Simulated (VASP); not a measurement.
# WC (P1) in VASP: molecular dynamics with PBE+D3(BJ)

Aim: the molecular dynamics of WC with PBE+D3(BJ).

Program: VASP 6.6.1. These are calculated values, not measurements. Logs are shortened: lines on timing, memory, paths and dates and some standing lists are left out, and cuts for length are marked.

### Step 1. The cell of the first run

The typed cell holds 16 atoms: a = 5.978 Å, b = 5.177 Å, c = 5.849 Å, α = 90.00°, β = 90.00°, γ = 90.00°.

### Step 2. Molecular dynamics, PBE+D3(BJ)

Contents of INCAR:

```
PREC     = Accurate       # precision mode
ENCUT    = 520            # plane-wave cutoff, eV
EDIFF    = 1E-5           # SCF threshold, eV
ISMEAR   = -1             # smearing method
SIGMA    = 0.24           # smearing width, eV
LREAL    = Auto         
LASPH    = True           # aspherical terms in the spheres
NELM     = 80             # most SCF steps
ALGO     = Normal         # electronic algorithm
ISIF     = 2              # what is computed and relaxed
LWAVE    = False          # write WAVECAR
LCHARG   = False          # write CHGCAR
GGA      = PE             # functional
IVDW     = 12             # dispersion correction
NBANDS   = 86             # bands
IBRION   = 0              # ionic algorithm
NSW      = 40             # ionic steps
POTIM    = 1.5            # step
TEBEG    = 1680.0       
TEEND    = 1680.0       
ISYM     = 0            
NELMIN   = 4            
RANDOM_SEED= 97427 0 0    
MDALGO   = 3            
LANGEVIN_GAMMA= 10 10
```

Contents of KPOINTS:

```
Automatic mesh
0
Gamma
  2 2 2
```

Contents of POSCAR:

```
WC
1.0
   -2.9891740000     -5.1774000000      0.0000000000
    4.4837600000     -2.5887000000      0.0000000000
    0.0000000000      0.0000000000      5.8493330000
W C
8 8
Direct
    0.7653956400      0.5468065500      0.0302719400
    0.7308029000      0.5071474100      0.4978304000
    0.4941367900     -0.0021482200      0.0033467700
    0.4965797700     -0.0199027000      0.4964416700
    0.2359658500      0.5278761100      0.0158819300
    0.2527481400      0.4891828900      0.5190005700
   -0.0059861900      0.0168295100      0.0092682800
    0.0046283200      0.0104829000      0.4985256100
    0.4736487100      0.6813014200      0.2015392800
    0.4780607500      0.6597726700      0.7765219800
    0.2105588100      0.1842348400      0.2399979300
    0.2131620300      0.1321102500      0.7272240100
   -0.0018931800      0.6645646900      0.3176021000
    0.0280062700      0.6787757800      0.7826756000
    0.7386424600      0.1744721400      0.2497715800
    0.7487335500      0.1517971000      0.6959007300
```

Potentials or basis: VASP PAW PBE potentials, release 64 (W_sv, C).

Run with:

```
$ cat potpaw_PBE.64/W_sv/POTCAR potpaw_PBE.64/C/POTCAR > POTCAR
$ mpirun -np 1 vasp_std > vasp.out
```

OUTCAR:

```text
PREC = Accurate
   ENCUT = 520
   EDIFF = 1E-5
   ISMEAR = -1
   LREAL = Auto
   LASPH = True
   NELM = 80
   ISIF = 2
   GGA = PE
   IVDW = 12
   IBRION = 0
   NSW = 40
   POTIM = 1.5
   TEBEG = 1680.0
   ISYM = 0
   NELMIN = 4
 IVDW          = 12

 ion  position               nearest neighbor table
   1  0.765  0.547  0.030-   9 2.13  14 2.24  13 2.27  15 2.32  10 2.34   2 2.75   7 2.79   5 2.82
                             3 2.85   7 3.07   2 3.13   5 3.17   3 3.28
   2  0.731  0.507  0.498-  13 2.08  16 2.18  15 2.25  10 2.36   9 2.49  14 2.59   1 2.75   4 2.82
                             6 2.86   8 3.05   4 3.07   8 3.08   6 3.12   1 3.13
   3  0.494  0.998  0.003-   9 2.01  10 2.20  15 2.25  11 2.39  12 2.43  16 2.49   1 2.85   5 2.88
                             4 2.89   4 2.97   7 2.99   7 2.99   5 3.15   1 3.28
   4  0.497  0.980  0.496-  16 2.10  15 2.28  12 2.30   9 2.32  10 2.33  11 2.51   2 2.82   3 2.89
                             6 2.93   8 2.95   3 2.97   6 3.01   8 3.04   2 3.07
   5  0.236  0.528  0.016-   9 1.96  14 2.00  10 2.13  11 2.22  13 2.37  12 2.66   1 2.82   3 2.88
                             6 2.92   7 2.92   6 2.95   7 3.02   3 3.15   1 3.17
   6  0.253  0.489  0.519-  13 2.13  10 2.21  12 2.23  14 2.27  11 2.28   9 2.49   2 2.86   8 2.89
                             5 2.92   4 2.93   5 2.95   4 3.01   8 3.08   2 3.12
   7  0.994  0.017  0.009-  11 2.06  12 2.19  14 2.20  15 2.23  16 2.45  13 2.57   1 2.79   8 2.86
                             5 2.92   8 2.99   3 2.99   3 2.99   5 3.02   1 3.07
   8  0.005  0.010  0.499-  12 1.93  16 2.05  13 2.08  11 2.15  15 2.32  14 2.39   7 2.86   6 2.89
                             4 2.95   7 2.99   4 3.04   2 3.05   2 3.08   6 3.08
   9  0.474  0.681  0.202-   5 1.96   3 2.01   1 2.13   4 2.32   2 2.49   6 2.49
  10  0.478  0.660  0.777-   5 2.13   3 2.20   6 2.21   4 2.33   1 2.34   2 2.36
  11  0.211  0.184  0.240-   7 2.06   8 2.15   5 2.22   6 2.28   3 2.39   4 2.51
  12  0.213  0.132  0.727-   8 1.93   7 2.19   6 2.23   4 2.30   3 2.43   5 2.66
  13  0.998  0.665  0.318-   8 2.08   2 2.08   6 2.13   1 2.27   5 2.37   7 2.57
  14  0.028  0.679  0.783-   5 2.00   7 2.20   1 2.24   6 2.27   8 2.39   2 2.59
  15  0.739  0.174  0.250-   7 2.23   3 2.25   2 2.25   4 2.28   8 2.32   1 2.32
  16  0.749  0.152  0.696-   8 2.05   4 2.10   2 2.18   7 2.45   3 2.49

IMPORTANT INFORMATION: All symmetrisations will be switched off!
NOSYMM: (Re-)initialisation of all symmetry stuff for point group C_1.

----------------------------------------------------------------------------------------

                                     Primitive cell

  volume of cell :     181.0503

  direct lattice vectors                    reciprocal lattice vectors
    -2.989174000 -5.177400000  0.000000000    -0.083635159 -0.144860347  0.000000000
     4.483760000 -2.588700000  0.000000000     0.167270317 -0.096573586  0.000000000
     0.000000000  0.000000000  5.849333000     0.000000000  0.000000000  0.170959663

  length of vectors
     5.978346926  5.177400064  5.849333000     0.167270319  0.193147137  0.170959663

  position of ions in fractional coordinates (direct lattice)
     0.765395640  0.546806550  0.030271940
     0.730802900  0.507147410  0.497830400
     0.494136790  0.997851780  0.003346770
     0.496579770  0.980097300  0.496441670
     0.235965850  0.527876110  0.015881930
     0.252748140  0.489182890  0.519000570
[... 8 lines left out ...]
     0.738642460  0.174472140  0.249771580
     0.748733550  0.151797100  0.695900730

  ion indices of the primitive-cell ions
   primitive index   ion index
                 1           1
                 2           2
                 3           3
                 4           4
                 5           5
                 6           6
[... 8 lines left out ...]
                15          15
                16          16

----------------------------------------------------------------------------------------

 KPOINTS: Automatic mesh

Automatic generation of k-mesh.
 Grid dimensions read from file:
 generate k-points for:    2    2    2

 Generating k-lattice:

  Cartesian coordinates                     Fractional coordinates (reciprocal lattice)
    -0.041817579 -0.072430173  0.000000000     0.500000000  0.000000000  0.000000000
     0.083635159 -0.048286793  0.000000000     0.000000000  0.500000000  0.000000000
     0.000000000  0.000000000  0.085479832     0.000000000  0.000000000  0.500000000

  Length of vectors
     0.083635160  0.096573569  0.085479832

  Shift w.r.t. Gamma in fractional coordinates (k-lattice)
     0.000000000  0.000000000  0.000000000

 Subroutine IBZKPT returns following result:
 ===========================================

 Found      8 irreducible k-points:

 Following reciprocal coordinates:
            Coordinates               Weight
  0.000000  0.000000  0.000000      1.000000
  0.500000  0.000000  0.000000      1.000000
  0.000000  0.500000  0.000000      1.000000
  0.500000  0.500000  0.000000      1.000000
  0.000000  0.000000  0.500000      1.000000
  0.500000  0.000000  0.500000      1.000000
  0.000000  0.500000  0.500000      1.000000
  0.500000  0.500000  0.500000      1.000000
   k-points           NKPTS =      8   k-points in BZ     NKDIM =      8   number of bands    NBANDS=     86
   number of dos      NEDOS =    301   number of ions     NIONS =     16
   total plane-waves  NPLWV =  92160
   dimension x,y,z NGX =    48 NGY =   40 NGZ =   48
   dimension x,y,z NGXF=    96 NGYF=   80 NGZF=   96
   ions per type =               8   8
   NGX,Y,Z   is equivalent  to a cutoff of  13.35, 12.84, 13.64 a.u.
   NGXF,Y,Z  is equivalent  to a cutoff of  26.70, 25.69, 27.28 a.u.
 SYSTEM =  unknown system
   PREC   = accura    normal or accurate (medium, high low for compatibility)
   ISTART =      0    job   : 0-new  1-cont  2-samecut
   ICHARG =      2    charge: 1-file 2-atom 10-const
   ISPIN  =      1    spin polarized calculation?
   LNONCOLLINEAR =      F non collinear calculations
   LSORBIT =      F    spin-orbit coupling
   LASPH  =      T    aspherical Exc in radial PAW
   ENCUT  =  520.0 eV  38.22 Ry    6.18 a.u.  11.12  9.63 10.88*2*pi/ulx,y,z
   NELM   =     80;   NELMIN=  4; NELMDL= -5     # of ELM steps
   EDIFF  = 0.1E-04   stopping-criterion for ELM
   LREAL  =      T    real-space projection
   EDIFFG = 0.1E-03   stopping-criterion for IOM
   NSW    =     40    number of steps for IOM
   IBRION =      0    ionic relax: 0-MD 1-quasi-New 2-CG
   NFREE  =      0    steps in history (QN), initial steepest desc. (CG)
   ISIF   =      2    stress and relaxation
   ISYM   =      0    0-nonsym 1-usesym 2-fastsym
   POTIM  = 1.5000    time-step for ionic-motion
   TEBEG  = 1680.0;   TEEND  =1680.0 temperature during run
   PSTRESS=    0.0 pullay stress
   NELECT =     144.0000    total number of electrons
   NUPDOWN=      -1.0000    fix difference up-down
   EMIN   =  10.00;   EMAX   =-10.00  energy-range for DOS
   EFERMI =   0.00;   METHOD = LEGACY
   ISMEAR =    -1;   SIGMA  =   0.24  broadening in eV -4-tet -1-fermi 0-gaus
   EFERMI_NEDOS =   21; number of points for ismear=-14 and -15
   IALGO  =     38    algorithm
   IMIX   =      4    mixing-type and parameters
     AMIX     =   0.40;   BMIX     =  1.00
     AMIX_MAG =   1.60;   BMIX_MAG =  1.00
  volume/ion in A,a.u.               =      11.32        76.36
  Fermi-wavevector in a.u.,A,eV,Ry     =   1.516803  2.866343 31.302819  2.300692
  Thomas-Fermi vector in A             =   2.626144
   LORBIT       =      0    0 simple, 1 ext, 2 COOP (PROOUT), +10 PAW based schemes
   GGA     = PE    functional components
   LHFCALC =     F    Hartree Fock is set to
   AEXX    =    0.0000 exact exchange contribution
   IVDW    =    12    specifies the selected vdW correction
   LEPSILON=     F    determine dielectric tensor
   LRPA    =     F    only Hartree local field effects (RPA)
 molecular dynamics for ions
 non-spin polarized calculation
  energy-cutoff  :      520.00
  volume of cell :      181.05
 maximum number of plane-waves:      4912
 NGX is ok and might be reduce to    48
   NGX = 23   NGY = 19   NGZ = 21

--------------------------------------- Ionic step        1  -------------------------------------------

 number of electron     144.0000002 magnetization

 Free energy of the ion-electron system (eV)
  ---------------------------------------------------
  ext. energy  EPLUGINS =         0.00000000
  ---------------------------------------------------
  free energy    TOTEN  =      -173.05864588 eV

  energy without entropy =     -172.16052956  energy(sigma->0) =     -172.60958772

------------------------ aborting loop because EDIFF is reached ----------------------------------------

 Edisp (eV)   -6.76114

 E8    (eV) :    -3.0986
[... 173 lines left out ...]
  ENERGY OF THE ELECTRON-ION-THERMOSTAT SYSTEM (eV)
  ---------------------------------------------------
% ion-electron   TOTEN  =      -179.974198  see above
  kinetic energy EKIN   =         3.301912
  kin. lattice  EKIN_LAT=         0.000000  (temperature 1596.54 K)
  nose potential ES     =         0.000000
  nose kinetic   EPS    =         0.000000
  ---------------------------------------------------
  total energy   ETOTAL =      -176.672286 eV

[... ionic steps 4 to 37 ...]

--------------------------------------- Ionic step       38  -------------------------------------------

 number of electron     144.0000003 magnetization

------------------------ aborting loop because EDIFF is reached ----------------------------------------
[... 123 lines left out ...]
--------------------------------------- Ionic step       40  -------------------------------------------

 number of electron     144.0000007 magnetization

 Free energy of the ion-electron system (eV)
  ---------------------------------------------------
  ext. energy  EPLUGINS =         0.00000000
  ---------------------------------------------------
  free energy    TOTEN  =      -173.52058135 eV

  energy without entropy =     -172.60162669  energy(sigma->0) =     -173.06110402

 E-fermi :  10.2334     XC(G=0): -13.2841

 val. band max:       10.1971803664   @ k =   0.0000   0.0000   0.0000
 cond. band min:      10.2607997844   @ k =   0.0000   0.0000   0.0000
 fundamental gap:      0.0636194180
 Fermi energy:        10.2333884636

 k-point     1 :       0.0000    0.0000    0.0000
  band No.  band energies     occupation
      1     -64.2892      2.00000
      2     -64.2250      2.00000
      3     -64.1665      2.00000
      4     -64.1379      2.00000
      5     -64.1071      2.00000
      6     -64.0848      2.00000
[... 685 lines left out ...]
     83      13.4049      0.00000
     84      13.5757      0.00000
 [bands above 84 left out]

------------------------ aborting loop because EDIFF is reached ----------------------------------------

 Edisp (eV)   -6.76013

 E8    (eV) :    -3.0978
[... 45 lines left out ...]
  ENERGY OF THE ELECTRON-ION-THERMOSTAT SYSTEM (eV)
  ---------------------------------------------------
% ion-electron   TOTEN  =      -180.280707  see above
  kinetic energy EKIN   =         4.828383
  kin. lattice  EKIN_LAT=         0.000000  (temperature 2334.61 K)
  nose potential ES     =         0.000000
  nose kinetic   EPS    =         0.000000
  ---------------------------------------------------
  total energy   ETOTAL =      -175.452324 eV
```

Wall time 55 min (1 thread of Intel Xeon Platinum 8488C (Sapphire Rapids), shared host); peak memory 0.48 GiB.

Results:

* Dispersion energy per atom: -0.423 eV

The path:
```csv
step,potential energy change (eV),largest force (eV/Å),pressure (GPa),volume (Å³),temperature (K)
1,0.0000,5.9513,-13.36,181.05,1579
2,-0.0296,5.7204,-13.36,181.05,1544
3,-0.1544,5.3381,-13.68,181.05,1597
4,-0.3319,4.7494,-14.19,181.05,1595
5,-0.5368,4.9516,-14.82,181.05,1635
6,-0.7183,5.1748,-15.43,181.05,1749
7,-0.8658,5.4094,-16.03,181.05,1847
8,-1.0109,5.8212,-16.64,181.05,1925
9,-1.1051,6.2747,-17.07,181.05,2003
10,-1.1377,6.6678,-17.38,181.05,2012
11,-1.1592,6.8100,-17.61,181.05,1970
12,-1.1514,6.7431,-17.70,181.05,1921
13,-1.1934,6.3789,-17.87,181.05,1892
14,-1.2549,5.8514,-17.95,181.05,1942
15,-1.2838,6.0072,-17.91,181.05,1991
16,-1.3204,6.0479,-17.84,181.05,2011
17,-1.3419,5.9511,-17.64,181.05,2040
18,-1.3152,5.8239,-17.22,181.05,2037
19,-1.2563,5.6113,-16.74,181.05,2016
20,-1.1473,5.3476,-16.08,181.05,2084
21,-1.0042,5.0854,-15.32,181.05,2092
22,-0.7819,4.8135,-14.37,181.05,2035
23,-0.5394,4.4745,-13.50,181.05,1994
24,-0.3402,4.7027,-12.85,181.05,1929
25,-0.2038,5.0553,-12.51,181.05,1832
26,-0.2022,5.2856,-12.66,181.05,1790
27,-0.2883,5.4189,-13.16,181.05,1861
28,-0.4737,5.4724,-14.03,181.05,2061
29,-0.7649,5.2233,-15.21,181.05,2263
30,-1.0632,4.7731,-16.34,181.05,2341
31,-1.3903,4.3673,-17.58,181.05,2490
32,-1.6743,4.0351,-18.65,181.05,2787
33,-1.9193,4.0739,-19.59,181.05,3032
34,-2.0692,4.2690,-20.18,181.05,3117
35,-2.0592,4.6207,-20.26,181.05,3206
36,-1.8798,5.0104,-19.80,181.05,3165
37,-1.5898,5.4712,-18.95,181.05,2988
38,-1.2433,6.0121,-17.83,181.05,2845
39,-0.8619,6.4021,-16.58,181.05,2610
40,-0.4609,6.5818,-15.26,181.05,2335
```

Caveat: the k points lie up to 0.61 Å⁻¹ apart; spin-orbit coupling is left out, which moves the levels of the heavy elements.
